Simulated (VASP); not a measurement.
# MgHgO2: structure and properties in VASP, part 4 of 5

Wanted: the relaxed cell of MgHgO2 and its properties. The cell is invented: it takes the structure of a Materials Project entry for BaSrO2 (space group 123 there), with some of its atoms replaced by other elements, volume scaled by an estimate. It may not be a known or stable phase.

VASP 6.6.1, plane waves and PAW; the level of theory is named at each step.

So far. Step 5 (Band structure (PBE)): There is no gap at this level. Step 6 (Density of states (PBE)): The finer mesh and the other smearing move the Fermi level by -0.06 eV from the 8×8×6 run, one measure of the sampling error in the zero of the bands above. Of the states within 0.3 eV of the Fermi level, the largest shares in the PAW spheres are O p 53 % and Hg d 26 %. The rest lies in smaller channels or between the spheres. The relaxed cell has a = 3.329, c = 4.668 Å (conventional setting).

## (7) Band structure (PBE + SOC)

This step: PBE, spin-orbit coupling; plane waves and PAW (Hg, Mg, O); invented cell (VASP 6.6.1).

The mesh alone shows little of the dispersion and can miss band extrema, so KPOINTS_OPT adds a path through the symmetry points after the self-consistent cycle. Spin-orbit coupling needs spinors and the noncollinear program, where each band holds one electron.

INCAR reads:

```
SYSTEM = MgHgO2
PREC = Accurate
ENCUT = 520
EDIFF = 1E-06
NELM = 100
ISMEAR = 0
SIGMA = 0.05
LREAL = .FALSE.
ALGO = Normal
GGA = PE
LNONCOLLINEAR = .TRUE.
MAGMOM = 0 0 0 0 0 0 0 0 0 0 0 0
NBANDS = 38
GGA_COMPAT = .FALSE.
LASPH = .TRUE.
LSORBIT = .TRUE.
LORBIT = 11
LWAVE = .FALSE.
LCHARG = .FALSE.
KPAR = 2
```

POSCAR reads:

```
MgHgO2
1.0
    3.3285917609      0.0000000000      0.0000000000
    0.0000000000      3.3285917609      0.0000000000
    0.0000000000      0.0000000000      4.6680477261
Hg Mg O
1 1 2
Direct
    0.0000000000      0.0000000000      0.0000000000
    0.5000000000      0.5000000000      0.5000000000
    0.5000000000      0.5000000000      0.0000000000
    0.0000000000      0.0000000000      0.5000000000
```

KPOINTS reads:

```
Automatic mesh
0
Gamma
7 7 5
0 0 0
```

KPOINTS_OPT reads:

```
Line mode
16
Line-mode
Reciprocal
  0.00000000   0.00000000   0.00000000 GAMMA
  0.00000000   0.50000000   0.00000000 X

  0.00000000   0.50000000   0.00000000 X
  0.50000000   0.50000000   0.00000000 M

  0.50000000   0.50000000   0.00000000 M
  0.00000000   0.00000000   0.00000000 GAMMA

  0.00000000   0.00000000   0.00000000 GAMMA
  0.00000000   0.00000000   0.50000000 Z

  0.00000000   0.00000000   0.50000000 Z
  0.00000000   0.50000000   0.50000000 R

  0.00000000   0.50000000   0.50000000 R
  0.50000000   0.50000000   0.50000000 A

  0.50000000   0.50000000   0.50000000 A
  0.00000000   0.00000000   0.50000000 Z

  0.00000000   0.50000000   0.00000000 X
  0.00000000   0.50000000   0.50000000 R

  0.50000000   0.50000000   0.00000000 M
  0.50000000   0.50000000   0.50000000 A
```

PAW data sets: Hg, Mg and O (PBE family, release 64).

On the command line:

```
> mpirun -np 2 vasp_ncl
```

The program printed:

```text
[... set-up lines as in an earlier step ...]
 entering main loop
       N       E                     dE             d eps       ncg     rms          rms(c)
DAV:   1     0.196631025389E+03    0.19663E+03   -0.13271E+04  2280   0.131E+03
DAV:   2    -0.595522193365E+01   -0.20259E+03   -0.18984E+03  2518   0.330E+02
DAV:   3    -0.199322243433E+02   -0.13977E+02   -0.13794E+02  2720   0.923E+01
DAV:   4    -0.200574337713E+02   -0.12521E+00   -0.12494E+00  2500   0.929E+00
DAV:   5    -0.200580357092E+02   -0.60194E-03   -0.60190E-03  2604   0.635E-01    0.161E+01
DAV:   6    -0.166969859123E+02    0.33610E+01   -0.11158E+01  3012   0.482E+01    0.135E+01
DAV:   7    -0.166715154659E+02    0.25470E-01   -0.15661E+00  2382   0.125E+01    0.771E+00
DAV:   8    -0.166491387480E+02    0.22377E-01   -0.35346E-01  2444   0.530E+00    0.143E+00
DAV:   9    -0.166279021103E+02    0.21237E-01   -0.45339E-02  3014   0.246E+00    0.357E-01
DAV:  10    -0.166282878322E+02   -0.38572E-03   -0.81297E-03  2394   0.686E-01    0.112E-01
DAV:  11    -0.166283496264E+02   -0.61794E-04   -0.16734E-04  2660   0.184E-01    0.519E-02
DAV:  12    -0.166283973705E+02   -0.47744E-04   -0.93896E-05  2520   0.881E-02    0.294E-02
DAV:  13    -0.166284067252E+02   -0.93546E-05   -0.31617E-05  2488   0.498E-02    0.161E-02
DAV:  14    -0.166284053109E+02    0.14143E-05   -0.42854E-06  2470   0.192E-02    0.558E-03
DAV:  15    -0.166284054841E+02   -0.17327E-06   -0.39303E-06  2430   0.170E-02
   1 F= -.16628405E+02 E0= -.16627087E+02  d E =-.263773E-02  mag=    -0.0000     0.0000    -0.0000
 Start KPOINTS_OPT (optional k-point list driver)
k-point batch [1-30\144]
       N       E                     dE             ncg
DAV:   1     0.379725272591E+04   -0.13356E+05     2280
DAV:   2    -0.202225903219E+04   -0.58195E+04     2516
DAV:   3    -0.240752017419E+04   -0.38526E+03     2762
DAV:   4    -0.241093403565E+04   -0.34139E+01     2500
DAV:   5    -0.241095458142E+04   -0.20546E-01     2624
DAV:   6    -0.241095480046E+04   -0.21904E-03     2570
DAV:   7    -0.241095480401E+04   -0.35514E-05     2092
DAV:   8    -0.241095480411E+04   -0.10002E-06     1698
[...]
k-point batch [121-144\144]
       N       E                     dE             ncg
DAV:   1     0.734405499929E+04   -0.21353E+05     1832
DAV:   2     0.287159604716E+04   -0.44725E+04     2038
DAV:   3     0.258240717330E+04   -0.28919E+03     2170
DAV:   4     0.257986312659E+04   -0.25440E+01     2060
DAV:   5     0.257984666440E+04   -0.16462E-01     2130
DAV:   6     0.257984646227E+04   -0.20214E-03     2092
DAV:   7     0.257984645810E+04   -0.41707E-05     1696
DAV:   8     0.257984645795E+04   -0.14975E-06     1538
```

Run time: 2.4 min. Hardware: 2 MPI ranks of AMD EPYC 9R14 (Zen 4), shared host; peak memory 0.72 GiB.

Parts of OUTCAR (step 7):

```text
   k-points           NKPTS =     30   k-points in BZ     NKDIM =     30   number of bands    NBANDS=     38

   NELECT =      26.0000    total number of electrons

 E-fermi :   3.3217

 k-point     1 :       0.0000    0.0000    0.0000
  band No.  band energies     occupation
    ...
     24       1.1961      1.00000
     25       1.2168      1.00000
     26       1.2168      1.00000
     27       1.6385      1.00000
     28       1.6385      1.00000
     29       6.9348      0.00000
     30       6.9348      0.00000
     31      11.2032      0.00000
     32      11.2032      0.00000
     33      11.6533      0.00000
    ...

  Total       -0.0424712     -0.0424712      0.0115201      0.0000000      0.0000000      0.0000000
  in kB       -1.3156768     -1.3156768      0.3568699      0.0000000      0.0000000      0.0000000
  external PRESSURE =      -0.7581612 kB  Pullay stress =       0.0000000 kB

  FREE ENERGIE OF THE ION-ELECTRON SYSTEM (eV)
  ---------------------------------------------------
  free  energy   TOTEN  =       -16.6284054841 eV

  energy  without entropy=      -16.6257677520  energy(sigma->0) =      -16.62708662

 Spin-Orbit-Coupling matrix elements
 Ion:    1  E_soc:     -0.5030372
 Ion:    2  E_soc:     -0.0000170
 Ion:    3  E_soc:     -0.0003750
 Ion:    4  E_soc:     -0.0003774

 magnetization (x)
# of ion       s       p       d       tot
------------------------------------------
    1        0.000   0.000   0.000   0.000
    2        0.000   0.000   0.000   0.000
    3        0.000   0.000   0.000   0.000
    4        0.000   0.000   0.000   0.000
--------------------------------------------------
tot          0.000   0.000   0.000   0.000

 magnetization (y)
# of ion       s       p       d       tot
------------------------------------------
    1        0.000   0.000   0.000   0.000
    2        0.000   0.000   0.000   0.000
    3        0.000   0.000   0.000   0.000
    4        0.000  -0.000   0.000  -0.000
--------------------------------------------------
tot          0.000  -0.000   0.000  -0.000

 magnetization (z)
# of ion       s       p       d       tot
------------------------------------------
    1        0.000  -0.000   0.000  -0.000
    2       -0.000   0.000   0.000   0.000
    3        0.000   0.000   0.000   0.000
    4        0.000   0.000   0.000   0.000
--------------------------------------------------
tot          0.000   0.000   0.000   0.000

[... 7 parts as in an earlier step ...]

[... 10 further parts left out ...]
```

LASPH is switched on together with spin-orbit coupling, so the change from the scalar run holds both.

This step gave:

| Quantity | Value |
| --- | --- |
| electronic steps | 15 |
| bands | 38 |
| irreducible k points | 30 |
| free energy (TOTEN) | -16.63 eV |
| energy at zero smearing | -16.63 eV |
| Fermi energy | 3.322 eV |
| pressure | -0.07582 GPa |

On-site spin-orbit energy by atom:

```
atom  on-site spin-orbit energy (eV)
 Hg1                          -0.503
 Mg2                           0.000
  O3                           0.000
  O4                           0.000
```

The electronic bands at the labelled points (eV, zero at the Fermi level; # counts the bands kept):

```
          point    #17    #18    #19    #20    #21    #22    #23    #24
              Γ  -2.20  -2.20  -2.13  -2.13  -2.10  -2.10  -1.68  -1.68
0.47 of the way  -2.53  -2.53  -2.21  -2.21  -1.23  -1.23   0.89   0.89
              X  -2.39  -2.39  -2.30  -2.30   0.06   0.06   3.92   3.92
0.47 of the way  -2.84  -2.84  -2.60  -2.60  -1.43  -1.43   2.93   2.93
              M  -3.05  -3.05  -3.04  -3.04  -3.01  -3.01   1.10   1.10
0.47 of the way  -2.75  -2.75  -2.41  -2.41  -2.37  -2.37   2.68   2.68
              Γ  -2.20  -2.20  -2.13  -2.13  -2.10  -2.10  -1.68  -1.68
0.47 of the way  -2.90  -2.90  -2.12  -2.12  -2.06  -2.06   0.30   0.30
              Z  -2.73  -2.73  -2.09  -2.09  -1.99  -1.99   2.49   2.49
0.47 of the way  -2.03  -2.03  -1.34  -1.34  -0.74  -0.74   2.90   2.90
              R  -1.97  -1.97   0.05   0.05   0.26   0.26   3.56   3.56
0.47 of the way  -2.56  -2.56  -1.69  -1.69  -0.40  -0.40   4.68   4.68
              A  -3.27  -3.27  -2.94  -2.94  -2.18  -2.18   3.90   3.90
0.53 of the way  -2.55  -2.55  -2.37  -2.37   0.14   0.14   3.76   3.76
              Z  -2.73  -2.73  -2.09  -2.09  -1.99  -1.99   2.49   2.49
      jump to X  -2.39  -2.39  -2.30  -2.30   0.06   0.06   3.92   3.92
0.53 of the way  -2.15  -2.15  -0.91  -0.91   0.06   0.06   3.86   3.86
              R  -1.97  -1.97   0.05   0.05   0.26   0.26   3.56   3.56
      jump to M  -3.05  -3.05  -3.04  -3.04  -3.01  -3.01   1.10   1.10
0.53 of the way  -3.16  -3.16  -2.98  -2.98  -2.42  -2.42   2.48   2.48
              A  -3.27  -3.27  -2.94  -2.94  -2.18  -2.18   3.90   3.90
```

Of the projections kept (Hg, Mg, O), the largest for each band there; the rest of the weight can lie on other orbitals:

```
point     #17     #18     #19     #20     #21     #22      #23      #24
    Γ  O 0.97  O 0.97  O 0.98  O 0.98  O 0.98  O 0.98  Hg 0.67  Hg 0.67
    X  O 0.97  O 0.97  O 0.68  O 0.68  O 0.64  O 0.64   O 0.61   O 0.61
    M  O 0.95  O 0.95  O 0.92  O 0.92  O 0.93  O 0.93  Hg 0.95  Hg 0.95
    Γ  O 0.97  O 0.97  O 0.98  O 0.98  O 0.98  O 0.98  Hg 0.67  Hg 0.67
    Z  O 0.93  O 0.93  O 0.84  O 0.84  O 0.81  O 0.81   O 0.61   O 0.61
    R  O 0.86  O 0.86  O 0.64  O 0.64  O 0.65  O 0.65  Hg 0.62  Hg 0.62
```

There is no gap at this level.

## (8) Band structure (r2SCAN)

This step: r2SCAN; plane waves and PAW (Hg, Mg, O); invented cell (VASP 6.6.1).

Levels along the symmetry lines show where the bands peak and cross; KPOINTS_OPT computes them in the converged potential. r2SCAN adds the kinetic-energy density, costs more than a GGA and is run with LASPH.

INCAR reads:

```
SYSTEM = MgHgO2
PREC = Accurate
ENCUT = 520
EDIFF = 1E-06
NELM = 100
ISMEAR = 0
SIGMA = 0.05
LREAL = .FALSE.
ALGO = Normal
METAGGA = R2SCAN
LASPH = .TRUE.
NBANDS = 27
LORBIT = 11
LWAVE = .FALSE.
LCHARG = .FALSE.
KPAR = 2
```

POSCAR is that of step 7.

KPOINTS reads:

```
Automatic mesh
0
Gamma
8 8 6
0 0 0
```

KPOINTS_OPT is that of step 7.

On the command line:

```
> mpirun -np 2 vasp_std
```

The program printed:

```text
[banner, memory and clock lines left out]
running    2 mpi-ranks, on    1 nodes
 distrk:  each k-point on    1 cores,    2 groups
 distr:  one band on    1 cores,    1 groups

 POSCAR found type information on POSCAR HgMgO
 POSCAR found :  3 types and       4 ions
|                                                                             |
|               ----> ADVICE to this user running VASP <----                  |
|                                                                             |
|     You enforced a specific xc type in the INCAR file but a different       |
|     [... a line on the potential file left out ...]
|     I HOPE YOU KNOW WHAT YOU ARE DOING!                                     |
|                                                                             |

 LDA part: xc-table for (None), standard interpolation
 POSCAR, INCAR and KPOINTS ok, starting setup
 FFT: planning ... GRIDC
 FFT: planning ... GRID_SOFT
 FFT: planning ... GRID
 WAVECAR not read
 entering main loop
       N       E                     dE             d eps       ncg     rms          rms(c)
DAV:   1     0.114567737987E+03    0.11457E+03   -0.13380E+04  3256   0.945E+02
DAV:   2    -0.738051516590E+02   -0.18837E+03   -0.17386E+03  3707   0.249E+02
DAV:   3    -0.826129423842E+02   -0.88078E+01   -0.87535E+01  3834   0.573E+01
DAV:   4    -0.826531435106E+02   -0.40201E-01   -0.40194E-01  3756   0.405E+00
DAV:   5    -0.826532958212E+02   -0.15231E-03   -0.15231E-03  3721   0.249E-01    0.138E+01
DAV:   6    -0.706381335967E+02    0.12015E+02   -0.66585E+00  3777   0.345E+01    0.150E+01
DAV:   7    -0.708692203371E+02   -0.23109E+00   -0.15437E+00  3497   0.757E+00    0.855E+00
DAV:   8    -0.708924040953E+02   -0.23184E-01   -0.21811E-01  3458   0.477E+00    0.179E+00
DAV:   9    -0.708773044907E+02    0.15100E-01   -0.66187E-02  3520   0.190E+00    0.273E-01
DAV:  10    -0.708778247494E+02   -0.52026E-03   -0.66847E-03  3492   0.511E-01    0.207E-01
DAV:  11    -0.708780485743E+02   -0.22382E-03   -0.15289E-03  3595   0.324E-01    0.174E-01
DAV:  12    -0.708779995288E+02    0.49045E-04   -0.12311E-04  3556   0.135E-01    0.536E-02
DAV:  13    -0.708779757845E+02    0.23744E-04   -0.94563E-05  3710   0.738E-02    0.912E-03
DAV:  14    -0.708779758641E+02   -0.79602E-07   -0.31805E-06  3515   0.177E-02
   1 F= -.70877976E+02 E0= -.70877565E+02  d E =-.822646E-03
 Start KPOINTS_OPT (optional k-point list driver)
k-point batch [1-60\144]
       N       E                     dE             ncg
DAV:   1     0.588641295291E+04   -0.26560E+05     3304
DAV:   2    -0.509852488821E+04   -0.10985E+05     3834
DAV:   3    -0.559312847131E+04   -0.49460E+03     3805
DAV:   4    -0.559525875294E+04   -0.21303E+01     3769
DAV:   5    -0.559526794500E+04   -0.91921E-02     3734
DAV:   6    -0.559526801384E+04   -0.68837E-04     3724
DAV:   7    -0.559526801442E+04   -0.57869E-06     2860
[...]
k-point batch [121-144\144]
       N       E                     dE             ncg
DAV:   1     0.341157092614E+05   -0.23097E+05     1320
DAV:   2     0.297793517351E+05   -0.43364E+04     1548
DAV:   3     0.295891591633E+05   -0.19019E+03     1538
DAV:   4     0.295883354770E+05   -0.82369E+00     1428
DAV:   5     0.295883319472E+05   -0.35298E-02     1477
DAV:   6     0.295883319203E+05   -0.26850E-04     1488
DAV:   7     0.295883319201E+05   -0.23039E-06     1093
```

Wall time 4.1 min (2 MPI ranks); peak memory 0.48 GiB.

OUTCAR, selected parts (step 8):

```text
   NELECT =      26.0000    total number of electrons

 E-fermi :   3.2022

 k-point     1 :       0.0000    0.0000    0.0000
  band No.  band energies     occupation
    ...
     10      -0.1567      2.00000
     11       0.7939      2.00000
     12       0.8345      2.00000
     13       0.8345      2.00000
     14       1.7451      2.00000
     15       7.3618      0.00000
     16      11.7469      0.00000
     17      12.0262      0.00000
     18      16.6198      0.00000
     19      16.6198      0.00000
    ...

  Total       -1.3295364     -1.3295364     -1.3159091      0.0000000      0.0000000      0.0000000
  in kB      -41.1864599    -41.1864599    -40.7643115      0.0000000      0.0000000      0.0000000
  external PRESSURE =     -41.0457438 kB  Pullay stress =       0.0000000 kB

  FREE ENERGIE OF THE ION-ELECTRON SYSTEM (eV)
  ---------------------------------------------------
  free  energy   TOTEN  =       -70.8779758641 eV

  energy  without entropy=      -70.8771532179  energy(sigma->0) =      -70.87756454

[... 9 parts as in an earlier step ...]

[... 9 further parts left out ...]
```

The PAW data sets were made with PBE, which is usual practice but a small mismatch for other functionals. At this level the cell is under a tension of 4.1 GPa, so at these settings it is away from equilibrium.

Numbers from this step:

```yaml
electronic_steps: 14
bands: 27
irreducible_k_points: 60
free_energy_toten: -70.8780 eV
energy_at_zero_smearing: -70.8776 eV
fermi_energy: 3.202 eV
pressure: -4.105 GPa
```

Electronic bands along the path, in eV, zero at the Fermi level; # counts the bands kept:

```
          point     #8     #9    #10    #11    #12   #13   #14
              Γ  -3.36  -2.41  -2.37  -2.37  -1.46  4.16  8.54
0.47 of the way  -3.74  -2.83  -2.46  -1.42   1.09  5.38  8.15
              X  -3.75  -2.69  -2.61  -0.11   4.22  5.12  7.86
0.47 of the way  -3.61  -3.10  -2.89  -1.64   3.21  5.84  8.26
              M  -3.41  -3.32  -3.30  -3.30   1.38  5.70  8.45
0.47 of the way  -3.94  -2.86  -2.68  -2.68   2.90  6.02  8.53
              Γ  -3.36  -2.41  -2.37  -2.37  -1.46  4.16  8.54
0.47 of the way  -3.18  -3.18  -2.36  -2.36   0.43  4.29  8.67
              Z  -2.98  -2.98  -2.35  -2.35   2.64  3.71  8.68
0.47 of the way  -2.80  -2.31  -1.53  -0.90   3.16  4.21  8.29
              R  -2.51  -2.26  -0.11   0.07   4.24  4.38  5.77
0.47 of the way  -2.89  -2.86  -1.88  -0.59   5.04  5.85  6.05
              A  -3.61  -3.41  -3.41  -2.42   4.18  7.41  7.79
0.53 of the way  -3.09  -2.90  -2.66  -0.03   4.07  5.11  7.98
              Z  -2.98  -2.98  -2.35  -2.35   2.64  3.71  8.68
      jump to X  -3.75  -2.69  -2.61  -0.11   4.22  5.12  7.86
0.53 of the way  -2.59  -2.45  -1.08  -0.11   4.31  4.68  6.29
              R  -2.51  -2.26  -0.11   0.07   4.24  4.38  5.77
      jump to M  -3.41  -3.32  -3.30  -3.30   1.38  5.70  8.45
0.53 of the way  -3.49  -3.35  -3.35  -2.66   2.76  6.50  8.09
              A  -3.61  -3.41  -3.41  -2.42   4.18  7.41  7.79
```

Of the projections kept (Hg, Mg, O), the largest for each band there; the rest of the weight can lie on other orbitals:

```
point       #8      #9     #10     #11      #12      #13      #14
    Γ   O 0.91  O 0.97  O 0.98  O 0.98  Hg 0.69  Mg 0.54   O 0.72
    X  Hg 0.77  O 0.97  O 0.71  O 0.65   O 0.59   O 0.55  Mg 0.44
    M   O 0.88  O 0.96  O 0.93  O 0.93  Hg 0.96  Mg 0.91   O 0.71
    Γ   O 0.91  O 0.97  O 0.98  O 0.98  Hg 0.69  Mg 0.54   O 0.72
    Z   O 0.92  O 0.92  O 0.85  O 0.85   O 0.59   O 0.64  Mg 1.00
    R   O 0.89  O 0.87  O 0.65  O 0.66  Hg 0.65  Hg 0.39   O 0.58
```

There is no gap at this level.

[end of part 4 of 5]

[Lines on the potential files, build, host, timing and source positions are cut from VASP's logs without a mark.]

[Logs are printed without paths, hosts, clocks, repeated set-up lines and the standing remarks that a program may print on its own settings, such as how far it seeks lower states.]

[Hosts, paths, dates, database ids (printed as entryN), source tags and the programs' standing remarks are cut or masked in the printed files.]

[A measured line is paired with the nearest computed mode of its activity, which favours agreement.]

[In band tables of VASP the shares of atoms and orbitals are scaled to a sum of 1 inside the atoms' spheres.]
